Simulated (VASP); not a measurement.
# MnNi3 (Pm-3m) in VASP: single point with PBEsol

Aim: the single point of MnNi3 with PBEsol.

Everything below comes from runs of VASP 6.6.1. Logs are shortened: lines on timing, memory, paths and dates and some standing lists are left out, and cuts for length are marked.

## (1) The cell of the first run

The structure is cubic, space group Pm-3m (No. 221). The conventional cell has a = 3.593 Å, b = 3.593 Å, c = 3.593 Å, α = 90.00°, β = 90.00°, γ = 90.00°. Mn (site symmetry m-3m) has 12 Ni at 2.54 Å within 3.4 Å. Within 3.4 Å of Ni (site symmetry 4/mmm) lie 4 Mn at 2.54 Å and 8 Ni at 2.54 Å.

## (2) Single point, PBEsol, collinear spin, ferromagnetic start

Input file INCAR:

```
SYSTEM = MnNi3
PREC = Accurate
ENCUT = 600
EDIFF = 1E-6
ISMEAR = 1
SIGMA = 0.05
LREAL = .FALSE.
LASPH = .TRUE.
NELM = 200
ALGO = Normal
ISIF = 2
LWAVE = .FALSE.
LCHARG = .FALSE.
ISPIN = 2
MAGMOM = 4 1.5 1.5 1.5
LORBIT = 11
LMAXMIX = 4
GGA = PS
NBANDS = 34
GGA_COMPAT = .FALSE.
```

Input file KPOINTS:

```
regular mesh
0
G
  7 7 7
  0 0 0
```

Input file POSCAR:

```
MnNi3
1.0
    3.5930000000      0.0000000000      0.0000000000
    0.0000000000      3.5930000000      0.0000000000
    0.0000000000      0.0000000000      3.5930000000
Mn Ni
1 3
Direct
    0.0000000000      0.0000000000      0.0000000000
    0.0000000000      0.5000000000      0.5000000000
    0.5000000000      0.0000000000      0.5000000000
    0.5000000000      0.5000000000      0.0000000000
```

Potentials or basis: VASP PAW PBE potentials, release 64 (Mn_pv, Ni).

Run with:

```console
$ cat potpaw_PBE.64/Mn_pv/POTCAR potpaw_PBE.64/Ni/POTCAR > POTCAR
$ mpirun -np 1 vasp_std > vasp.out
```

OUTCAR:

```text
SYSTEM = MnNi3
   PREC = Accurate
   ENCUT = 600
   EDIFF = 1E-6
   ISMEAR = 1
   LREAL = .FALSE.
   LASPH = .TRUE.
   NELM = 200
   ISIF = 2
   ISPIN = 2
   LORBIT = 11
   GGA = PS

 ion  position               nearest neighbor table
   1  0.000  0.000  0.000-   2 2.54   3 2.54   4 2.54   2 2.54   3 2.54   2 2.54   4 2.54   2 2.54
                             3 2.54   4 2.54   3 2.54   4 2.54
   2  0.000  0.500  0.500-   1 2.54   3 2.54   4 2.54   1 2.54   4 2.54   1 2.54   3 2.54   1 2.54
                             3 2.54   4 2.54   4 2.54   3 2.54
   3  0.500  0.000  0.500-   1 2.54   2 2.54   4 2.54   1 2.54   4 2.54   2 2.54   4 2.54   4 2.54
                             1 2.54   2 2.54   1 2.54   2 2.54
   4  0.500  0.500  0.000-   1 2.54   2 2.54   3 2.54   2 2.54   3 2.54   1 2.54   3 2.54   3 2.54
                             1 2.54   2 2.54   2 2.54   1 2.54

  LATTYP: Found a simple cubic cell.
 ALAT       =     3.5930000000

  Lattice vectors:

 A1 = (   3.5930000000,   0.0000000000,   0.0000000000)
 A2 = (   0.0000000000,   3.5930000000,   0.0000000000)
 A3 = (   0.0000000000,   0.0000000000,   3.5930000000)

Analysis of symmetry for initial positions (statically):
=====================================================================
 Subroutine PRICEL returns:
 Original cell was already a primitive cell.

 Routine SETGRP: Setting up the symmetry group for a
 simple cubic supercell.

 Subroutine GETGRP returns: Found 48 space group operations
 (whereof 48 operations were pure point group operations)
 out of a pool of 48 trial point group operations.

The static configuration has the point symmetry O_h .

Analysis of symmetry for dynamics (positions and initial velocities):
=====================================================================
 Subroutine PRICEL returns:
 Original cell was already a primitive cell.

 Routine SETGRP: Setting up the symmetry group for a
 simple cubic supercell.

 Subroutine GETGRP returns: Found 48 space group operations
 (whereof 48 operations were pure point group operations)
 out of a pool of 48 trial point group operations.

The dynamic configuration has the point symmetry O_h .

Analysis of structural, dynamic, and magnetic symmetry:
=====================================================================
 Subroutine PRICEL returns:
 Original cell was already a primitive cell.

 Routine SETGRP: Setting up the symmetry group for a
 simple cubic supercell.

 Subroutine GETGRP returns: Found 48 space group operations
 (whereof 48 operations were pure point group operations)
 out of a pool of 48 trial point group operations.

The overall configuration has the point symmetry O_h .

 Subroutine INISYM returns: Found 48 space group operations
 (whereof 48 operations are pure point group operations),
 and found     1 'primitive' translations

----------------------------------------------------------------------------------------

                                     Primitive cell

  volume of cell :      46.3844

  direct lattice vectors                    reciprocal lattice vectors
     3.593000000  0.000000000  0.000000000     0.278318954  0.000000000  0.000000000
     0.000000000  3.593000000  0.000000000     0.000000000  0.278318954  0.000000000
     0.000000000  0.000000000  3.593000000     0.000000000  0.000000000  0.278318954

  length of vectors
     3.593000000  3.593000000  3.593000000     0.278318954  0.278318954  0.278318954

  position of ions in fractional coordinates (direct lattice)
     0.000000000  0.000000000  0.000000000
     0.000000000  0.500000000  0.500000000
     0.500000000  0.000000000  0.500000000
     0.500000000  0.500000000  0.000000000

  ion indices of the primitive-cell ions
   primitive index   ion index
                 1           1
                 2           2
                 3           3
                 4           4

----------------------------------------------------------------------------------------

 KPOINTS: regular mesh

Automatic generation of k-mesh.
 Grid dimensions read from file:
 generate k-points for:    7    7    7

 Generating k-lattice:

  Cartesian coordinates                     Fractional coordinates (reciprocal lattice)
     0.039759851  0.000000000  0.000000000     0.142857143  0.000000000  0.000000000
     0.000000000  0.039759851  0.000000000     0.000000000  0.142857143  0.000000000
     0.000000000  0.000000000  0.039759851     0.000000000  0.000000000  0.142857143

  Length of vectors
     0.039759851  0.039759851  0.039759851

  Shift w.r.t. Gamma in fractional coordinates (k-lattice)
     0.000000000  0.000000000  0.000000000

 Subroutine IBZKPT returns following result:
 ===========================================

 Found     20 irreducible k-points:

 Following reciprocal coordinates:
            Coordinates               Weight
  0.000000  0.000000  0.000000      1.000000
  0.142857  0.000000  0.000000      6.000000
  0.285714  0.000000  0.000000      6.000000
  0.428571  0.000000  0.000000      6.000000
  0.142857  0.142857  0.000000     12.000000
  0.285714  0.142857  0.000000     24.000000
[... 12 lines left out ...]
  0.428571  0.428571  0.285714     24.000000
  0.428571  0.428571  0.428571      8.000000
   k-points           NKPTS =     20   k-points in BZ     NKDIM =     20   number of bands    NBANDS=     34
   number of dos      NEDOS =    301   number of ions     NIONS =      4
   total plane-waves  NPLWV =  27000
   dimension x,y,z NGX =    30 NGY =   30 NGZ =   30
   dimension x,y,z NGXF=    60 NGYF=   60 NGZF=   60
   ions per type =               1   3
   NGX,Y,Z   is equivalent  to a cutoff of  13.88, 13.88, 13.88 a.u.
   NGXF,Y,Z  is equivalent  to a cutoff of  27.76, 27.76, 27.76 a.u.
 SYSTEM =  MnNi3
   PREC   = accura    normal or accurate (medium, high low for compatibility)
   ISTART =      0    job   : 0-new  1-cont  2-samecut
   ICHARG =      2    charge: 1-file 2-atom 10-const
   ISPIN  =      2    spin polarized calculation?
   LNONCOLLINEAR =      F non collinear calculations
   LSORBIT =      F    spin-orbit coupling
   LASPH  =      T    aspherical Exc in radial PAW
   ENCUT  =  600.0 eV  44.10 Ry    6.64 a.u.   7.18  7.18  7.18*2*pi/ulx,y,z
   NELM   =    200;   NELMIN=  2; NELMDL= -5     # of ELM steps
   EDIFF  = 0.1E-05   stopping-criterion for ELM
   LREAL  =      F    real-space projection
   EDIFFG = 0.1E-04   stopping-criterion for IOM
   NSW    =      0    number of steps for IOM
   IBRION =     -1    ionic relax: 0-MD 1-quasi-New 2-CG
   NFREE  =      0    steps in history (QN), initial steepest desc. (CG)
   ISIF   =      2    stress and relaxation
   ISYM   =      2    0-nonsym 1-usesym 2-fastsym
   POTIM  = 0.5000    time-step for ionic-motion
   TEBEG  =    0.0;   TEEND  =   0.0 temperature during run
   PSTRESS=    0.0 pullay stress
   NELECT =      43.0000    total number of electrons
   NUPDOWN=      -1.0000    fix difference up-down
   EMIN   =  10.00;   EMAX   =-10.00  energy-range for DOS
   EFERMI =   0.00;   METHOD = LEGACY
   ISMEAR =     1;   SIGMA  =   0.05  broadening in eV -4-tet -1-fermi 0-gaus
   EFERMI_NEDOS =   21; number of points for ismear=-14 and -15
   IALGO  =     38    algorithm
   IMIX   =      4    mixing-type and parameters
     AMIX     =   0.40;   BMIX     =  1.00
     AMIX_MAG =   1.60;   BMIX_MAG =  1.00
  volume/ion in A,a.u.               =      11.60        78.25
  Fermi-wavevector in a.u.,A,eV,Ry     =   1.596273  3.016518 34.668824  2.548087
  Thomas-Fermi vector in A             =   2.694061
   LORBIT       =     11    0 simple, 1 ext, 2 COOP (PROOUT), +10 PAW based schemes
   GGA     = PS    functional components
   LHFCALC =     F    Hartree Fock is set to
   AEXX    =    0.0000 exact exchange contribution
   IVDW    =     0    specifies the selected vdW correction
   LEPSILON=     F    determine dielectric tensor
   LRPA    =     F    only Hartree local field effects (RPA)
 spin polarized calculation
 Methfessel and Paxton  Order N= 1 SIGMA  =   0.05
  energy-cutoff  :      600.00
  volume of cell :       46.38
 maximum number of plane-waves:      1562
 NGX is ok and might be reduce to    30
   NGX = 15   NGY = 15   NGZ = 15

 number of electron      43.0000038 magnetization       4.9926717

 Free energy of the ion-electron system (eV)
  ---------------------------------------------------
  ext. energy  EPLUGINS =         0.00000000
  ---------------------------------------------------
  free energy    TOTEN  =       -28.32255159 eV

  energy without entropy =      -28.32339518  energy(sigma->0) =      -28.32283279

 E-fermi :   8.5639     XC(G=0): -13.2039

 val. band max:        8.5607315482   @ k =   0.1429   0.1429   0.0000
 cond. band min:       8.5885295495   @ k =   0.2857   0.2857   0.0000
 fundamental gap:      0.0277980013
 Fermi energy:         8.5638543643

 spin component 1

 k-point     1 :       0.0000    0.0000    0.0000
  band No.  band energies     occupation
      1     -40.4906      1.00000
      2     -40.4906      1.00000
      3     -40.4906      1.00000
      4       0.0141      1.00000
      5       3.9213      1.00000
      6       3.9213      1.00000
[... 709 lines left out ...]
     32      28.7262      0.00000
     33      28.7262      0.00000
 Fermi energy:         8.5638543643

 spin component 2

 k-point     1 :       0.0000    0.0000    0.0000
  band No.  band energies     occupation
      1     -37.0077      1.00000
      2     -37.0077      1.00000
      3     -37.0077      1.00000
      4       0.1612      1.00000
      5       4.7803      1.00000
      6       4.8489      1.00000
[... 709 lines left out ...]
     32      28.8361      0.00000
     33      28.8361      0.00000
 [bands above 33 left out]

------------------------ aborting loop because EDIFF is reached ----------------------------------------

  FORCE on cell =-STRESS in cart. coord.  units (eV):
  Direction    XX          YY          ZZ          XY          YZ          ZX
  --------------------------------------------------------------------------------------
  -------------------------------------------------------------------------------------
  Total       -3.5783820     -3.5783820     -3.5783820     -0.0000000      0.0000000     -0.0000000
  in kB     -123.6020365   -123.6020365   -123.6020365     -0.0000000      0.0000000     -0.0000000
  external PRESSURE =    -123.6020365 kB  Pullay stress =       0.0000000 kB

 VOLUME and BASIS-vectors are now :
 -----------------------------------------------------------------------------
  energy-cutoff  :      600.00
  volume of cell :       46.38
      direct lattice vectors                 reciprocal lattice vectors
     3.593000000  0.000000000  0.000000000     0.278318954  0.000000000  0.000000000
     0.000000000  3.593000000  0.000000000     0.000000000  0.278318954  0.000000000
     0.000000000  0.000000000  3.593000000     0.000000000  0.000000000  0.278318954

 POSITION                                       TOTAL-FORCE (eV/Angst)
 -----------------------------------------------------------------------------------
      0.00000      0.00000      0.00000         0.000000      0.000000      0.000000
      0.00000      1.79650      1.79650         0.000000      0.000000      0.000000
      1.79650      0.00000      1.79650         0.000000      0.000000      0.000000
      1.79650      1.79650      0.00000         0.000000      0.000000      0.000000
 -----------------------------------------------------------------------------------
    total drift:                                0.000000      0.000000     -0.000000

  FREE ENERGIE OF THE ION-ELECTRON SYSTEM (eV)
  ---------------------------------------------------
  free  energy   TOTEN  =       -28.3225515907 eV

  energy  without entropy=      -28.3233951802  energy(sigma->0) =      -28.32283279

 total charge

# of ion       s       p       d       tot
------------------------------------------
    1        0.356   6.285   5.004  11.645
    2        0.498   0.488   8.305   9.291
    3        0.498   0.488   8.305   9.291
    4        0.498   0.488   8.305   9.291
--------------------------------------------------
tot          1.850   7.749  29.918  39.517

 magnetization (x)

# of ion       s       p       d       tot
------------------------------------------
    1        0.012   0.014   3.257   3.284
    2       -0.022  -0.035   0.618   0.562
    3       -0.022  -0.035   0.618   0.562
    4       -0.022  -0.035   0.618   0.562
--------------------------------------------------
tot         -0.053  -0.089   5.111   4.969
```

Run time: 2.1 min. Hardware: 1 thread of Intel Xeon (Emerald Rapids), shared host; peak memory 0.22 GiB.

What came out:

```
Free energy                                           : -28.3226 eV
Pressure                                              : -12.4 GPa
Band gap on the k mesh                                : zero (filled and empty bands overlap)
Net moment                                            : 4.99 μB per cell
Site moments                                          : Mn +3.28; Ni +0.56 μB
Valence electrons inside the program's atomic spheres : Mn 11.64; Ni 9.29
```

Levels at points of the mesh, in eV from the Fermi level:
Spin up:
```tsv
k point	band 21	band 22	band 23	band 24	band 25	band 26	band 27	band 28
(0.00, 0.00, 0.00)	-0.19	0.14	0.14	0.14	2.48	2.48	2.48	9.00
```
Spin down:
```
           k point  band 17  band 18  band 19  band 20  band 21  band 22
(0.00, 0.00, 0.00)     0.44     0.44     0.44     1.99     1.99     2.53
```

Caveat: the cell stands under tension; the PAW data sets were made with another functional, which shifts forces and pressure a little.

The gap in the log of VASP goes by the Fermi energy; the results here count the filled bands.